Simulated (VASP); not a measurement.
# Gap, carriers and strain in HfS2 (P-3m1), part 7 of 10

Wanted: where the band edges of HfS2 lie, how heavy the carriers are and how strain moves the gap. The start is a computed cell from the Materials Project.

VASP 6.6.1, plane waves and PAW; the level of theory is named at each step.

So far, least gap on mesh and path (eV): step 3 (bands on a dense mesh, PBE) 1.17; step 5 (bands with spin-orbit coupling, PBE, spin-orbit coupling) 1.11; step 8 (bands on the mesh of the strain series, PBE) 1.17; step 10 (bands of the strained cell, strain hydrostatic -0.5 %, PBE) 1.12.

**12. Bands of the strained cell, strain hydrostatic 0.5 %**

Level of this step: PBE; plane waves and PAW (Hf_pv, S) (VASP).

INCAR

```
SYSTEM = HfS2
PREC = Accurate
ENCUT = 400
EDIFF = 1E-06
NELM = 100
ISMEAR = 0
SIGMA = 0.02
LREAL = .FALSE.
ALGO = Normal
GGA = PE
NBANDS = 24
LASPH = .TRUE.
LORBIT = 11
LWAVE = .FALSE.
LCHARG = .FALSE.
KPAR = 4
ISIF = 2
```

POSCAR

```
HfS2
1.0
    3.6578623200      0.0000000000      0.0000000000
   -1.8289311600      3.1678022100      0.0000000000
    0.0000000000      0.0000000000      6.0858398100
Hf S
1 2
Direct
    0.0000000000      0.0000000000      0.0000000000
    0.6666670000      0.3333330000      0.7643441122
    0.3333330000      0.6666670000      0.2356558878
```

KPOINTS

```
Automatic mesh
0
Gamma
8 8 6
0 0 0
```

KPOINTS_OPT

```
Line mode
16
Line-mode
Reciprocal
  0.00000000   0.00000000   0.00000000 GAMMA
  0.50000000   0.00000000   0.00000000 M

  0.50000000   0.00000000   0.00000000 M
  0.33333333   0.33333333   0.00000000 K

  0.33333333   0.33333333   0.00000000 K
  0.00000000   0.00000000   0.00000000 GAMMA

  0.00000000   0.00000000   0.00000000 GAMMA
  0.00000000   0.00000000   0.50000000 A

  0.00000000   0.00000000   0.50000000 A
  0.50000000   0.00000000   0.50000000 L

  0.50000000   0.00000000   0.50000000 L
  0.33333333   0.33333333   0.50000000 H

  0.33333333   0.33333333   0.50000000 H
  0.00000000   0.00000000   0.50000000 A

  0.50000000   0.00000000   0.50000000 L
  0.50000000   0.00000000   0.00000000 M

  0.33333333   0.33333333   0.00000000 K
  0.33333333   0.33333333   0.50000000 H
```

Potentials, in the order of the species: Hf_pv and S (PBE family, release 64).

On the command line:

```bash
> mpirun -np 4 vasp_std
```

Output:

```text
[... set-up lines as in an earlier step ...]
 entering main loop
       N       E                     dE             d eps       ncg     rms          rms(c)
DAV:   1     0.785848768283E+02    0.78585E+02   -0.87983E+03  2400   0.656E+02
DAV:   2    -0.199007156536E+02   -0.98486E+02   -0.94004E+02  3016   0.177E+02
DAV:   3    -0.247291556698E+02   -0.48284E+01   -0.48059E+01  3216   0.337E+01
DAV:   4    -0.247879392381E+02   -0.58784E-01   -0.58777E-01  2928   0.439E+00
[...]
DAV:  12    -0.229125823400E+02   -0.11051E-04   -0.26276E-05  3024   0.237E-02    0.197E-02
DAV:  13    -0.229125858748E+02   -0.35348E-05   -0.55716E-06  3112   0.101E-02    0.616E-03
DAV:  14    -0.229125862674E+02   -0.39259E-06   -0.58519E-07  2648   0.373E-03
   1 F= -.22912586E+02 E0= -.22912586E+02  d E =-.213289E-16
 Start KPOINTS_OPT (optional k-point list driver)
k-point batch [1-50\144]
       N       E                     dE             ncg
DAV:   1    -0.497525482716E+04   -0.27591E+05     2424
DAV:   2    -0.969842615254E+04   -0.47232E+04     3072
DAV:   3    -0.992363870944E+04   -0.22521E+03     3200
DAV:   4    -0.992644085708E+04   -0.28021E+01     2888
DAV:   5    -0.992649700700E+04   -0.56150E-01     3336
DAV:   6    -0.992649842957E+04   -0.14226E-02     3024
DAV:   7    -0.992649847202E+04   -0.42450E-04     3328
DAV:   8    -0.992649847325E+04   -0.12240E-05     2152
DAV:   9    -0.992649847344E+04   -0.19878E-06     2368
[...]
k-point batch [101-144\144]
       N       E                     dE             ncg
DAV:   1     0.159235122616E+03   -0.30813E+05     2120
DAV:   2    -0.407930869411E+04   -0.42385E+04     2696
DAV:   3    -0.428201667053E+04   -0.20271E+03     2824
DAV:   4    -0.428453267238E+04   -0.25160E+01     2576
DAV:   5    -0.428458013463E+04   -0.47462E-01     2912
DAV:   6    -0.428458131808E+04   -0.11834E-02     2664
DAV:   7    -0.428458135335E+04   -0.35274E-04     2920
DAV:   8    -0.428458135433E+04   -0.98203E-06     1816
```

It took 38 s on 4 MPI ranks of Intel Xeon Platinum 8488C (Sapphire Rapids), shared host; peak memory 0.87 GiB; 2.5 min of CPU time.

OUTCAR, selected parts (step 12):

```text
  Total       -0.1781290     -0.1781291      0.3801683     -0.0000000      0.0000000      0.0000000
  in kB       -4.0470576     -4.0470589      8.6373506     -0.0000000      0.0000000      0.0000000
  external PRESSURE =       0.1810781 kB  Pullay stress =       0.0000000 kB

 POSITION                                       TOTAL-FORCE (eV/Angst)
 -----------------------------------------------------------------------------------
      0.00000      0.00000      0.00000         0.000000      0.000000      0.000000
      1.82893      1.05593      4.65168        -0.000000     -0.000000      0.000003
     -0.00000      2.11187      1.43416         0.000000      0.000000     -0.000003
 -----------------------------------------------------------------------------------
    total drift:                               -0.000000      0.000000      0.000000

  FREE ENERGIE OF THE ION-ELECTRON SYSTEM (eV)
  ---------------------------------------------------
  free  energy   TOTEN  =       -22.9125862674 eV

  energy  without entropy=      -22.9125862674  energy(sigma->0) =      -22.91258627

[... 2 parts as in an earlier step ...]

[... 1 further part left out ...]
[key lines of the parts left out:]
E-fermi :   2.8400
```

The electronic bands at the labelled points (eV, zero at the valence-band top; v1 is the highest filled band, c1 the lowest empty one):

| point | v4 | v3 | v2 | v1 | c1 | c2 | c3 | c4 |
| --- | --- | --- | --- | --- | --- | --- | --- | --- |
| Γ | -2.69 | -0.06 | -0.04 | -0.04 | 2.04 | 2.04 | 2.70 | 5.46 |
| 0.47 of the way | -2.45 | -2.37 | -0.91 | -0.28 | 1.76 | 3.16 | 3.46 | 5.33 |
| M | -2.39 | -2.33 | -1.70 | -1.22 | 1.35 | 4.02 | 4.02 | 6.34 |
| 0.47 of the way | -2.35 | -2.21 | -2.02 | -1.56 | 2.12 | 3.76 | 3.86 | 5.69 |
| K | -3.37 | -1.99 | -1.99 | -1.59 | 2.62 | 3.72 | 3.72 | 5.69 |
| 0.53 of the way | -2.80 | -2.25 | -1.45 | -0.38 | 2.28 | 2.75 | 3.87 | 5.00 |
| Γ | -2.69 | -0.06 | -0.04 | -0.04 | 2.04 | 2.04 | 2.70 | 5.46 |
| 0.47 of the way | -2.68 | -0.70 | -0.08 | -0.08 | 2.02 | 2.02 | 2.84 | 5.68 |
| A | -2.67 | -1.54 | -0.13 | -0.13 | 2.01 | 2.01 | 2.92 | 5.85 |
| 0.47 of the way | -2.45 | -2.06 | -0.91 | -0.70 | 1.69 | 3.20 | 3.79 | 4.93 |
| L | -2.49 | -2.22 | -1.05 | -0.90 | 1.22 | 4.01 | 4.06 | 5.89 |
| 0.47 of the way | -2.37 | -2.34 | -1.73 | -1.13 | 1.91 | 3.81 | 3.87 | 5.58 |
| H | -3.52 | -1.98 | -1.73 | -1.73 | 2.77 | 3.44 | 3.44 | 6.19 |
| 0.47 of the way | -2.47 | -1.99 | -1.72 | -0.72 | 2.48 | 2.56 | 4.11 | 5.18 |
| A | -2.67 | -1.54 | -0.13 | -0.13 | 2.01 | 2.01 | 2.92 | 5.85 |
| jump to L | -2.49 | -2.22 | -1.05 | -0.90 | 1.22 | 4.01 | 4.06 | 5.89 |
| 0.53 of the way | -2.44 | -2.26 | -1.32 | -1.14 | 1.30 | 4.02 | 4.04 | 5.97 |
| M | -2.39 | -2.33 | -1.70 | -1.22 | 1.35 | 4.02 | 4.02 | 6.34 |
| jump to K | -3.37 | -1.99 | -1.99 | -1.59 | 2.62 | 3.72 | 3.72 | 5.69 |
| 0.47 of the way | -3.44 | -1.87 | -1.87 | -1.76 | 2.69 | 3.59 | 3.59 | 5.90 |
| H | -3.52 | -1.98 | -1.73 | -1.73 | 2.77 | 3.44 | 3.44 | 6.19 |

Of the projections kept (Hf, S), the largest for each band there; the rest of the weight can lie on other orbitals:

| point | v4 | v3 | v2 | v1 | c1 | c2 | c3 | c4 |
| --- | --- | --- | --- | --- | --- | --- | --- | --- |
| Γ | S 0.54 | S 0.98 | S 0.93 | S 0.93 | Hf 0.98 | Hf 0.98 | Hf 0.90 | S 0.69 |
| M | S 0.59 | S 0.64 | S 0.86 | S 0.82 | Hf 0.79 | Hf 1.00 | Hf 0.97 | Hf 0.88 |
| K | S 0.62 | S 0.73 | S 0.73 | S 0.77 | Hf 0.98 | Hf 0.79 | Hf 0.79 | Hf 0.87 |
| Γ | S 0.54 | S 0.98 | S 0.93 | S 0.93 | Hf 0.98 | Hf 0.98 | Hf 0.90 | S 0.69 |
| A | S 0.53 | S 0.97 | S 0.93 | S 0.93 | Hf 0.98 | Hf 0.98 | Hf 0.82 | Hf 0.63 |
| L | S 0.60 | S 0.66 | S 0.82 | S 0.86 | Hf 0.85 | Hf 1.00 | Hf 0.98 | Hf 0.60 |

Between step 8 and this run (strain hydrostatic 0.5 %) the value for the least gap on mesh and path moves from 1.17 eV to 1.22 eV.

**13. Strained cell, atoms relaxed, strain along x -0.5 %**

Changes to INCAR since step 12:

```diff
@@ -10,3 +10,3 @@
 GGA = PE
-NBANDS = 24
+NBANDS = 17
 LASPH = .TRUE.
@@ -16,2 +16,5 @@
 KPAR = 4
+IBRION = 2
+NSW = 30
 ISIF = 2
+EDIFFG = -0.003
```

POSCAR

```
HfS2
1.0
    3.6214656800      0.0000000000      0.0000000000
   -1.8107328400      3.1520420000      0.0000000000
    0.0000000000      0.0000000000      6.0555620000
Hf S
1 2
Direct
    0.0000000000      0.0000000000      0.0000000000
    0.6666670000      0.3333330000      0.7618284402
    0.3333330000      0.6666670000      0.2381715598
```

KPOINTS is that of step 12.

On the command line:

```bash
> mpirun -np 4 vasp_std
```

Output:

```text
[... set-up lines as in an earlier step ...]
 entering main loop
       N       E                     dE             d eps       ncg     rms          rms(c)
DAV:   1     0.779774822676E+02    0.77977E+02   -0.95451E+03  3980   0.928E+02
DAV:   2    -0.203014509985E+02   -0.98279E+02   -0.95621E+02  5153   0.214E+02
DAV:   3    -0.246788309946E+02   -0.43774E+01   -0.43661E+01  5183   0.416E+01
DAV:   4    -0.247321599352E+02   -0.53329E-01   -0.53303E-01  5469   0.533E+00
[...]
DAV:  12    -0.229083134009E+02    0.68483E-06   -0.29246E-05  4926   0.295E-02    0.292E-02
DAV:  13    -0.229083162665E+02   -0.28656E-05   -0.67146E-06  4804   0.148E-02    0.938E-03
DAV:  14    -0.229083165090E+02   -0.24252E-06   -0.78951E-07  4015   0.567E-03
   1 F= -.22908317E+02 E0= -.22908317E+02  d E =-.229083E+02
[... from here on, the cycles between the ionic steps are left out ...]
   2 F= -.22908484E+02 E0= -.22908484E+02  d E =-.167130E-03
   3 F= -.22908521E+02 E0= -.22908521E+02  d E =-.204175E-03
   4 F= -.22908521E+02 E0= -.22908521E+02  d E =-.204070E-03
   5 F= -.22908524E+02 E0= -.22908524E+02  d E =-.349859E-05
   6 F= -.22908526E+02 E0= -.22908526E+02  d E =-.511788E-05
[...]
reached required accuracy - stopping structural energy minimisation
```

It took 60 s on 4 MPI ranks; peak memory 0.89 GiB.

OUTCAR, selected parts (step 13):

```text
  Total        0.4693803      0.2261974      0.4457909      0.0000000     -0.0037110      0.0000000
  in kB       10.8793918      5.2428489     10.3326311      0.0000000     -0.0860137      0.0000000
  external PRESSURE =       8.8182906 kB  Pullay stress =       0.0000000 kB

 POSITION                                       TOTAL-FORCE (eV/Angst)
 -----------------------------------------------------------------------------------
      0.00000      0.00000      0.00000        -0.000000      0.000000      0.000000
      1.81073      1.05305      4.60954        -0.000000     -0.000440      0.000133
     -0.00000      2.09899      1.44602         0.000000      0.000440     -0.000133
 -----------------------------------------------------------------------------------
    total drift:                               -0.000000      0.000000     -0.000000

  FREE ENERGIE OF THE ION-ELECTRON SYSTEM (eV)
  ---------------------------------------------------
  free  energy   TOTEN  =       -22.9085256967 eV

  energy  without entropy=      -22.9085256967  energy(sigma->0) =      -22.90852570

[... 1 part as in an earlier step ...]

[... 3 further parts left out ...]
[key lines of the parts left out:]
E-fermi :   3.0853
```

The run keeps the 4 symmetry operations of its start, so it cannot find a distortion of lower symmetry.

Hardly anything moved in the relaxation; the energy changed by under 0.2 meV an atom.

**14. Bands of the strained cell, strain along x -0.5 %**

Changes to INCAR since step 13:

```diff
@@ -10,3 +10,3 @@
 GGA = PE
-NBANDS = 17
+NBANDS = 24
 LASPH = .TRUE.
@@ -16,5 +16,2 @@
 KPAR = 4
-IBRION = 2
-NSW = 30
 ISIF = 2
-EDIFFG = -0.003
```

POSCAR

```
HfS2
1.0
    3.6214656800      0.0000000000      0.0000000000
   -1.8107328400      3.1520420000      0.0000000000
    0.0000000000      0.0000000000      6.0555620000
Hf S
1 2
Direct
    0.0000000000      0.0000000000      0.0000000000
    0.6670434782      0.3340859564      0.7612078330
    0.3329565218      0.6659140436      0.2387921670
```

KPOINTS is that of step 13.

KPOINTS_OPT

```
Line mode
16
Line-mode
Reciprocal
  0.00000000   0.00000000   0.00000000 GAMMA
 -0.66500411   0.33250206   0.00000000 X

 -0.66500411   0.33250206   0.00000000 X
 -0.50000000   0.00000000   0.00000000 S

 -0.50000000   0.00000000   0.00000000 S
 -0.50000000   0.00000000   0.50000000 R

 -0.50000000   0.00000000   0.50000000 R
 -0.66500411   0.33250206   0.50000000 A

 -0.66500411   0.33250206   0.50000000 A
  0.00000000   0.00000000   0.50000000 Z

  0.00000000   0.00000000   0.50000000 Z
  0.00000000   0.00000000   0.00000000 GAMMA

  0.00000000   0.00000000   0.00000000 GAMMA
  0.00000000  -0.50000000   0.00000000 Y

  0.00000000  -0.50000000   0.00000000 Y
 -0.33499589  -0.33250206   0.00000000 X1

 -0.33499589  -0.33250206   0.00000000 X1
 -0.33499589  -0.33250206   0.50000000 A1

 -0.33499589  -0.33250206   0.50000000 A1
  0.00000000  -0.50000000   0.50000000 T

  0.00000000  -0.50000000   0.50000000 T
  0.00000000  -0.50000000   0.00000000 Y

  0.00000000   0.00000000   0.50000000 Z
  0.00000000  -0.50000000   0.50000000 T
```

On the command line:

```bash
> mpirun -np 4 vasp_std
```

Output:

```text
[... set-up lines as in an earlier step ...]
 entering main loop
       N       E                     dE             d eps       ncg     rms          rms(c)
DAV:   1     0.780904243082E+02    0.78090E+02   -0.88773E+03  5488   0.659E+02
DAV:   2    -0.199410591238E+02   -0.98031E+02   -0.93686E+02  6800   0.178E+02
DAV:   3    -0.246780636939E+02   -0.47370E+01   -0.47167E+01  7256   0.336E+01
DAV:   4    -0.247352148484E+02   -0.57151E-01   -0.57144E-01  6656   0.436E+00
[...]
DAV:  12    -0.229085219324E+02   -0.84890E-05   -0.26442E-05  6880   0.239E-02    0.191E-02
DAV:  13    -0.229085251882E+02   -0.32558E-05   -0.59270E-06  7072   0.103E-02    0.575E-03
DAV:  14    -0.229085255816E+02   -0.39342E-06   -0.62164E-07  6080   0.377E-03
   1 F= -.22908526E+02 E0= -.22908526E+02  d E =-.403463E-22
 Start KPOINTS_OPT (optional k-point list driver)
k-point batch [1-114\192]
       N       E                     dE             ncg
DAV:   1    -0.107777789559E+05   -0.64007E+05     5496
DAV:   2    -0.216752492660E+05   -0.10897E+05     7032
DAV:   3    -0.221899282816E+05   -0.51468E+03     7152
DAV:   4    -0.221963222558E+05   -0.63940E+01     6680
DAV:   5    -0.221964435381E+05   -0.12128E+00     7416
DAV:   6    -0.221964466567E+05   -0.31187E-02     7120
DAV:   7    -0.221964467477E+05   -0.90989E-04     7440
DAV:   8    -0.221964467503E+05   -0.25620E-05     4920
DAV:   9    -0.221964467507E+05   -0.43237E-06     5344
k-point batch [115-192\192]
       N       E                     dE             ncg
DAV:   1     0.101428681024E+04   -0.57713E+05     3776
DAV:   2    -0.632849827021E+04   -0.73428E+04     4744
DAV:   3    -0.667206131524E+04   -0.34356E+03     4968
DAV:   4    -0.667625104007E+04   -0.41897E+01     4512
DAV:   5    -0.667632942114E+04   -0.78381E-01     5152
DAV:   6    -0.667633136896E+04   -0.19478E-02     4720
DAV:   7    -0.667633142642E+04   -0.57462E-04     5152
DAV:   8    -0.667633142800E+04   -0.15843E-05     3288
DAV:   9    -0.667633142827E+04   -0.26698E-06     3640
```

The job ended after 59 s (4 MPI ranks; peak memory 1.2 GiB).

From OUTCAR (step 14):

```text
  Total        0.4675736      0.2290150      0.4479091      0.0000000     -0.0008685      0.0000000
  in kB       10.8375168      5.3081566     10.3817278      0.0000000     -0.0201302      0.0000000
  external PRESSURE =       8.8424671 kB  Pullay stress =       0.0000000 kB

 POSITION                                       TOTAL-FORCE (eV/Angst)
 -----------------------------------------------------------------------------------
      0.00000      0.00000      0.00000         0.000000      0.000000      0.000000
      1.81073      1.05305      4.60954        -0.000000     -0.000661      0.000054
     -0.00000      2.09899      1.44602         0.000000      0.000661     -0.000054
 -----------------------------------------------------------------------------------
    total drift:                                0.000000      0.000000      0.000000

  FREE ENERGIE OF THE ION-ELECTRON SYSTEM (eV)
  ---------------------------------------------------
  free  energy   TOTEN  =       -22.9085255816 eV

  energy  without entropy=      -22.9085255816  energy(sigma->0) =      -22.90852558

[... 1 part as in an earlier step ...]

[... 2 further parts left out ...]
[key lines of the parts left out:]
E-fermi :   3.0420
```

The run ends at a pressure of 0.88 GPa, with forces up to 6.6e-4 eV/Å.

**15. Strained cell, atoms relaxed, strain along x 0.5 %**

Changes to INCAR since step 14:

```diff
@@ -10,3 +10,3 @@
 GGA = PE
-NBANDS = 24
+NBANDS = 17
 LASPH = .TRUE.
@@ -16,2 +16,5 @@
 KPAR = 4
+IBRION = 2
+NSW = 30
 ISIF = 2
+EDIFFG = -0.003
```

POSCAR

```
HfS2
1.0
    3.6578623200      0.0000000000      0.0000000000
   -1.8289311600      3.1520420000      0.0000000000
    0.0000000000      0.0000000000      6.0555620000
Hf S
1 2
Direct
    0.0000000000      0.0000000000      0.0000000000
    0.6666670000      0.3333330000      0.7618284402
    0.3333330000      0.6666670000      0.2381715598
```

KPOINTS is that of step 14.

On the command line:

```bash
> mpirun -np 4 vasp_std
```

Output:

```text
[... set-up lines as in an earlier step ...]
 entering main loop
       N       E                     dE             d eps       ncg     rms          rms(c)
DAV:   1     0.791163753742E+02    0.79116E+02   -0.95179E+03  3924   0.927E+02
DAV:   2    -0.201912426912E+02   -0.99308E+02   -0.97152E+02  5083   0.218E+02
DAV:   3    -0.247165026182E+02   -0.45253E+01   -0.45124E+01  5284   0.421E+01
DAV:   4    -0.247714851645E+02   -0.54983E-01   -0.54954E-01  5495   0.540E+00
[...]
DAV:  12    -0.229101993612E+02   -0.23015E-05   -0.24454E-05  5019   0.269E-02    0.274E-02
DAV:  13    -0.229102021704E+02   -0.28092E-05   -0.67653E-06  4575   0.145E-02    0.869E-03
DAV:  14    -0.229102024120E+02   -0.24163E-06   -0.85250E-07  4074   0.592E-03
   1 F= -.22910202E+02 E0= -.22910202E+02  d E =-.229102E+02
[... from here on, the cycles between the ionic steps are left out ...]
   2 F= -.22910419E+02 E0= -.22910419E+02  d E =-.216670E-03
   3 F= -.22910471E+02 E0= -.22910471E+02  d E =-.268377E-03
   4 F= -.22910474E+02 E0= -.22910474E+02  d E =-.271330E-03
   5 F= -.22910474E+02 E0= -.22910474E+02  d E =-.271465E-03
   6 F= -.22910477E+02 E0= -.22910477E+02  d E =-.358969E-05
   7 F= -.22910479E+02 E0= -.22910479E+02  d E =-.501972E-05
[...]
reached required accuracy - stopping structural energy minimisation
```

Run time: 62 s. Hardware: 4 MPI ranks; peak memory 0.9 GiB.

From OUTCAR (step 15):

```text
  Total       -0.1175357      0.1205237      0.4284132      0.0000000      0.0035094      0.0000000
  in kB       -2.6971594      2.7657264      9.8310430      0.0000000      0.0805312      0.0000000
  external PRESSURE =       3.2998700 kB  Pullay stress =       0.0000000 kB

 POSITION                                       TOTAL-FORCE (eV/Angst)
 -----------------------------------------------------------------------------------
      0.00000      0.00000      0.00000        -0.000000      0.000000      0.000000
      1.82893      1.04835      4.61777         0.000000      0.000465     -0.000540
     -0.00000      2.10370      1.43780         0.000000     -0.000465      0.000540
 -----------------------------------------------------------------------------------
    total drift:                                0.000000     -0.000000     -0.000000

  FREE ENERGIE OF THE ION-ELECTRON SYSTEM (eV)
  ---------------------------------------------------
  free  energy   TOTEN  =       -22.9104788963 eV

  energy  without entropy=      -22.9104788963  energy(sigma->0) =      -22.91047890

[... 2 parts as in an earlier step ...]

[... 2 further parts left out ...]
[key lines of the parts left out:]
E-fermi :   2.9732
```

Step by step:

| step | energy less that of the first step (eV) | largest force (eV/Å) |
| --- | --- | --- |
| 1 | 0.0000 | 0.0554 |
| 2 | -0.0002 | 0.0245 |
| 3 | -0.0003 | 0.0076 |
| 4 | -0.0003 | 0.0064 |
| 5 | -0.0003 | 0.0065 |
| 6 | -0.0003 | 0.0038 |
| 7 | -0.0003 | 0.0007 |

Final coordinates:

```xyz
3
Lattice="3.6579 0.0000 0.0000 -1.8289 3.1520 0.0000 0.0000 0.0000 6.0556" Properties=species:S:1:pos:R:3 pbc="T T T"
Hf    0.0000    0.0000    0.0000
S     1.8289    1.0483    4.6178
S     0.0000    2.1037    1.4378
```

First to last step the energy falls by 0.000 eV; the largest move, 0.005 Å, is that of S2 and 1 other atom alike.

(Continued in part 8 of 10.)

[Lines on the potential files, build, host, timing and source positions are cut from VASP's logs without a mark.]

[Logs are printed without paths, hosts, clocks, repeated set-up lines and the standing remarks that a program may print on its own settings, such as how far it seeks lower states.]

[Hosts, paths, dates, database ids (printed as entryN), source tags and the programs' standing remarks are cut or masked in the printed files.]

[In band tables of VASP the shares of atoms and orbitals are scaled to a sum of 1 inside the atoms' spheres.]

[Gaps and slopes under strain along one axis are those of the sampled path and mesh points; where strain splits equal valleys, another of them can be the edge.]
